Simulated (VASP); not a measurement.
# SnF4 (I4/mmm) in VASP: notebook, part 2 of 3

VASP 6.6.1.

### Step 3. Single point, PBEsol

File INCAR:

```
PREC = Accurate ; ENCUT = 520
EDIFF = 1E-6 ; ISMEAR = 0
SIGMA = 0.05 ; LREAL = False
LASPH = True ; NELM = 100
ALGO = Normal ; ISIF = 2
LWAVE = False ; LCHARG = False
GGA = PS ; NBANDS = 29
```

File KPOINTS:

```
regular mesh
0
Gamma
  10 10 10
```

File POSCAR:

```
SnF4
1.0
   -2.0820720385      2.0820720385      3.7506085837
    2.0820720385     -2.0820720385      3.7506085837
    2.0820720385      2.0820720385     -3.7506085837
Sn F
1 4
Direct
    0.0000000000      0.0000000000      0.0000000000
    0.2370000000      0.2370000000      0.0000000000
    0.7630000000      0.7630000000      0.0000000000
    0.5000000000      0.0000000000      0.5000000000
    0.0000000000      0.5000000000      0.5000000000
```

Potentials or basis: VASP PAW PBE potentials, release 64 (Sn_d, F).

Command:

```
$ cat potpaw_PBE.64/Sn_d/POTCAR potpaw_PBE.64/F/POTCAR > POTCAR
$ mpirun -np 1 vasp_std > vasp.out
```

OUTCAR:

```text
PREC = Accurate
   ENCUT = 520
   EDIFF = 1E-6
   ISMEAR = 0
   LREAL = False
   LASPH = True
   NELM = 100
   ISIF = 2
   GGA = PS

 ion  position               nearest neighbor table
   1  0.000  0.000  0.000-   2 1.78   3 1.78   4 2.08   5 2.08   5 2.08   4 2.08
   2  0.237  0.237  0.000-   1 1.78
   3  0.763  0.763  0.000-   1 1.78
   4  0.500  0.000  0.500-   1 2.08   1 2.08
   5  0.000  0.500  0.500-   1 2.08   1 2.08

  LATTYP: Found a body centered tetragonal cell.
 ALAT       =     4.1641440770
 C/A-ratio  =     1.8013827160

  Lattice vectors:

 A1 = (  -2.0820720385,   2.0820720385,   3.7506085837)
 A2 = (   2.0820720385,  -2.0820720385,   3.7506085837)
 A3 = (   2.0820720385,   2.0820720385,  -3.7506085837)

Analysis of symmetry for initial positions (statically):
=====================================================================
 Subroutine PRICEL returns:
 Original cell was already a primitive cell.

 Routine SETGRP: Setting up the symmetry group for a
 body centered tetragonal supercell.

 Subroutine GETGRP returns: Found 16 space group operations
 (whereof 16 operations were pure point group operations)
 out of a pool of 16 trial point group operations.

The static configuration has the point symmetry D_4h.

Analysis of symmetry for dynamics (positions and initial velocities):
=====================================================================
 Subroutine PRICEL returns:
 Original cell was already a primitive cell.

 Routine SETGRP: Setting up the symmetry group for a
 body centered tetragonal supercell.

 Subroutine GETGRP returns: Found 16 space group operations
 (whereof 16 operations were pure point group operations)
 out of a pool of 16 trial point group operations.

The dynamic configuration has the point symmetry D_4h.

 Subroutine INISYM returns: Found 16 space group operations
 (whereof 16 operations are pure point group operations),
 and found     1 'primitive' translations

----------------------------------------------------------------------------------------

                                     Primitive cell

  volume of cell :      65.0359

  direct lattice vectors                    reciprocal lattice vectors
    -2.082072039  2.082072039  3.750608584     0.000000000  0.240145389  0.133311698
     2.082072039 -2.082072039  3.750608584     0.240145389  0.000000000  0.133311698
     2.082072039  2.082072039 -3.750608584     0.240145389  0.240145389  0.000000000

  length of vectors
     4.768344859  4.768344859  4.768344859     0.274666738  0.274666738  0.339616866

  position of ions in fractional coordinates (direct lattice)
     0.000000000  0.000000000  0.000000000
     0.237000000  0.237000000  0.000000000
     0.763000000  0.763000000  0.000000000
     0.500000000  0.000000000  0.500000000
     0.000000000  0.500000000  0.500000000

  ion indices of the primitive-cell ions
   primitive index   ion index
                 1           1
                 2           2
                 3           3
                 4           4
                 5           5

[... 22 lines left out ...]
 ===========================================

 Found    102 irreducible k-points:

 Following reciprocal coordinates:
            Coordinates               Weight
  0.000000  0.000000  0.000000      1.000000
  0.100000  0.000000  0.000000      8.000000
  0.200000  0.000000  0.000000      8.000000
  0.300000  0.000000  0.000000      8.000000
  0.400000  0.000000 -0.000000      8.000000
  0.500000 -0.000000  0.000000      4.000000
[... 16 lines left out ...]
  0.300000  0.300000  0.000000      8.000000
  0.400000  0.300000  0.000000     16.000000
 [... further k-points ...]
   k-points           NKPTS =    102   k-points in BZ     NKDIM =    102   number of bands    NBANDS=     29
   number of dos      NEDOS =    301   number of ions     NIONS =      5
   total plane-waves  NPLWV =  46656
   dimension x,y,z NGX =    36 NGY =   36 NGZ =   36
   dimension x,y,z NGXF=    72 NGYF=   72 NGZF=   72
   ions per type =               1   4
   NGX,Y,Z   is equivalent  to a cutoff of  12.55, 12.55, 12.55 a.u.
   NGXF,Y,Z  is equivalent  to a cutoff of  25.10, 25.10, 25.10 a.u.
 SYSTEM =  unknown system
   PREC   = accura    normal or accurate (medium, high low for compatibility)
   ISTART =      0    job   : 0-new  1-cont  2-samecut
   ICHARG =      2    charge: 1-file 2-atom 10-const
   ISPIN  =      1    spin polarized calculation?
   LNONCOLLINEAR =      F non collinear calculations
   LSORBIT =      F    spin-orbit coupling
   LASPH  =      T    aspherical Exc in radial PAW
   ENCUT  =  520.0 eV  38.22 Ry    6.18 a.u.   8.87  8.87  8.87*2*pi/ulx,y,z
   NELM   =    100;   NELMIN=  2; NELMDL= -5     # of ELM steps
   EDIFF  = 0.1E-05   stopping-criterion for ELM
   LREAL  =      F    real-space projection
   EDIFFG = 0.1E-04   stopping-criterion for IOM
   NSW    =      0    number of steps for IOM
   IBRION =     -1    ionic relax: 0-MD 1-quasi-New 2-CG
   NFREE  =      0    steps in history (QN), initial steepest desc. (CG)
   ISIF   =      2    stress and relaxation
   ISYM   =      2    0-nonsym 1-usesym 2-fastsym
   POTIM  = 0.5000    time-step for ionic-motion
   TEBEG  =    0.0;   TEEND  =   0.0 temperature during run
   PSTRESS=    0.0 pullay stress
   NELECT =      42.0000    total number of electrons
   NUPDOWN=      -1.0000    fix difference up-down
   EMIN   =  10.00;   EMAX   =-10.00  energy-range for DOS
   EFERMI =   0.00;   METHOD = LEGACY
   ISMEAR =     0;   SIGMA  =   0.05  broadening in eV -4-tet -1-fermi 0-gaus
   EFERMI_NEDOS =   21; number of points for ismear=-14 and -15
   IALGO  =     38    algorithm
   IMIX   =      4    mixing-type and parameters
     AMIX     =   0.40;   BMIX     =  1.00
     AMIX_MAG =   1.60;   BMIX_MAG =  1.00
  volume/ion in A,a.u.               =      13.01        87.78
  Fermi-wavevector in a.u.,A,eV,Ry     =   1.415056  2.674067 27.244067  2.002382
  Thomas-Fermi vector in A             =   2.536534
   LORBIT       =      0    0 simple, 1 ext, 2 COOP (PROOUT), +10 PAW based schemes
   GGA     = PS    functional components
   LHFCALC =     F    Hartree Fock is set to
   AEXX    =    0.0000 exact exchange contribution
   IVDW    =     0    specifies the selected vdW correction
   LEPSILON=     F    determine dielectric tensor
   LRPA    =     F    only Hartree local field effects (RPA)
 non-spin polarized calculation
 Gauss-broadening in eV      SIGMA  =   0.05
  energy-cutoff  :      520.00
  volume of cell :       65.04
 maximum number of plane-waves:      1766
   NGX = 17   NGY = 17   NGZ = 17

 number of electron      42.0000016 magnetization

 Free energy of the ion-electron system (eV)
  ---------------------------------------------------
  ext. energy  EPLUGINS =         0.00000000
  ---------------------------------------------------
  free energy    TOTEN  =       -23.39875808 eV

  energy without entropy =      -23.39875808  energy(sigma->0) =      -23.39875808

 E-fermi :  -0.3767     XC(G=0):  -9.9433

 val. band max:       -0.6467974397   @ k =   0.5000   0.5000   0.0000
 cond. band min:       3.7449193661   @ k =   0.0000   0.0000   0.0000
 fundamental gap:      4.3917168059
 Fermi energy:        -0.3766501597

 k-point     1 :       0.0000    0.0000    0.0000
  band No.  band energies     occupation
      1     -22.6902      2.00000
      2     -21.5964      2.00000
      3     -21.4445      2.00000
      4     -20.7466      2.00000
      5     -18.9368      2.00000
      6     -18.8421      2.00000
[... 757 lines left out ...]
     28      15.6924      0.00000
     29      16.6226      0.00000

 [... further k-points ...]

------------------------ aborting loop because EDIFF is reached ----------------------------------------

  FORCE on cell =-STRESS in cart. coord.  units (eV):
  Direction    XX          YY          ZZ          XY          YZ          ZX
  --------------------------------------------------------------------------------------
  -------------------------------------------------------------------------------------
  Total       -0.8007370     -0.8007370     14.2562709      0.0000000     -0.0000000      0.0000000
  in kB      -19.7263734    -19.7263734    351.2070977      0.0000000     -0.0000000      0.0000000
  external PRESSURE =     103.9181170 kB  Pullay stress =       0.0000000 kB

 VOLUME and BASIS-vectors are now :
 -----------------------------------------------------------------------------
  energy-cutoff  :      520.00
  volume of cell :       65.04
      direct lattice vectors                 reciprocal lattice vectors
    -2.082072039  2.082072039  3.750608584     0.000000000  0.240145389  0.133311698
     2.082072039 -2.082072039  3.750608584     0.240145389  0.000000000  0.133311698
     2.082072039  2.082072039 -3.750608584     0.240145389  0.240145389  0.000000000

 POSITION                                       TOTAL-FORCE (eV/Angst)
 -----------------------------------------------------------------------------------
      0.00000      0.00000      0.00000        -0.000000     -0.000000     -0.000000
      0.00000      0.00000      1.77779         0.000000      0.000000      3.753830
      0.00000      0.00000      5.72343         0.000000      0.000000     -3.753830
      0.00000      2.08207      0.00000        -0.000000     -0.000000      0.000000
      2.08207      0.00000      0.00000        -0.000000     -0.000000      0.000000
 -----------------------------------------------------------------------------------
    total drift:                                0.000000      0.000000     -0.000000

  FREE ENERGIE OF THE ION-ELECTRON SYSTEM (eV)
  ---------------------------------------------------
  free  energy   TOTEN  =       -23.3987580781 eV

  energy  without entropy=      -23.3987580781  energy(sigma->0) =      -23.39875808
```

It took 2.6 min on 1 thread of AMD EPYC 9R14 (Zen 4), shared host; peak memory 0.27 GiB.

Results:

```
Free energy            : -23.3988 eV
Pressure               : 10.4 GPa
Largest force          : 3.754 eV/Å
Band gap on the k mesh : 4.39 eV (least direct gap 4.70 eV)
```

Forces on the atoms (eV/Å):
```
Sn   0.000  0.000  0.000
F    0.000  0.000  3.754
F    0.000  0.000 -3.754
F    0.000  0.000  0.000
F    0.000  0.000  0.000
```

Levels at points of the mesh, in eV from the valence-band top:
```tsv
k point	band 17	band 18	band 19	band 20	band 21	band 22	band 23	band 24	band 25	band 26
(0.00, 0.00, 0.00)	-1.07	-1.02	-0.55	-0.31	-0.31	4.39	12.41	12.98	12.98	15.46
(0.50, 0.00, 0.00)	-0.77	-0.76	-0.54	-0.46	-0.15	6.96	9.84	12.58	12.77	14.56
(0.50, 0.50, 0.00)	-0.56	-0.40	-0.39	-0.09	0.00	8.62	9.18	9.78	12.20	14.60
(0.50, 0.50, 0.50)	-0.81	-0.62	-0.62	-0.26	-0.26	5.73	11.25	13.43	13.43	13.47
```

Caveat: the stress differs along the axes, from -2 to 35 GPa; the PAW data sets were made with another functional, which shifts forces and pressure a little; spin-orbit coupling is left out, which moves the levels of the heavy elements.

(Part 2 of 3 ends here.)
